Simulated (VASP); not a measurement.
# YSi3Ir: equation of state with PBE

YSi3Ir:

```xyz
5
Lattice="-2.0879 2.0879 4.8920 2.0879 -2.0879 4.8920 2.0879 2.0879 -4.8920" Properties=species:S:1:pos:R:3 pbc="T T T"
Ir    0.0000    0.0000    6.3793
Y     0.0000    0.0000    9.7678
Si    0.0000    2.0879    2.5895
Si    2.0879    0.0000    2.5895
Si    0.0000    0.0000    4.0537
```

The cell comes from a database or a generator and needn't be the stable form of this composition.

| Property | Result |
| --- | --- |
| Program | VASP 6.6.1 |
| Task | equation of state |
| Functional | PBE |
| Potentials or basis | VASP PAW PBE potentials, release 64 (Ir, Y_sv, Si) |
| Cutoff | 520 eV |
| k mesh | 9 × 9 × 9 |
| Occupations | fermi-dirac, width 0.05 eV |
| Spin | no spin polarisation |

```yaml
Equilibrium_volume: 17.28 Å³/atom
Bulk_modulus_at_fixed_shape_and_positions: 141 GPa
Pressure_derivative_of_the_bulk_modulus: 4.4
```

Energy against volume, from the lowest point:
| volume (Å³/atom) | energy (meV/atom) |
| --- | --- |
| 16.037 | 44.62 |
| 16.379 | 22.41 |
| 16.720 | 8.09 |
| 17.061 | 0.86 |
| 17.402 | 0.00 |
| 17.744 | 4.86 |
| 18.085 | 14.87 |

All runs of the series together: 44 min on 1 thread of AMD EPYC 7R43 64-Core Processor (Zen 3) (shared host).

Caveat: the cell was scaled at fixed shape and fractional positions, which overstates the stiffness of a crystal with free parameters, most of all of layers and chains. Spin-orbit coupling is left out, which matters for the levels of Ir.
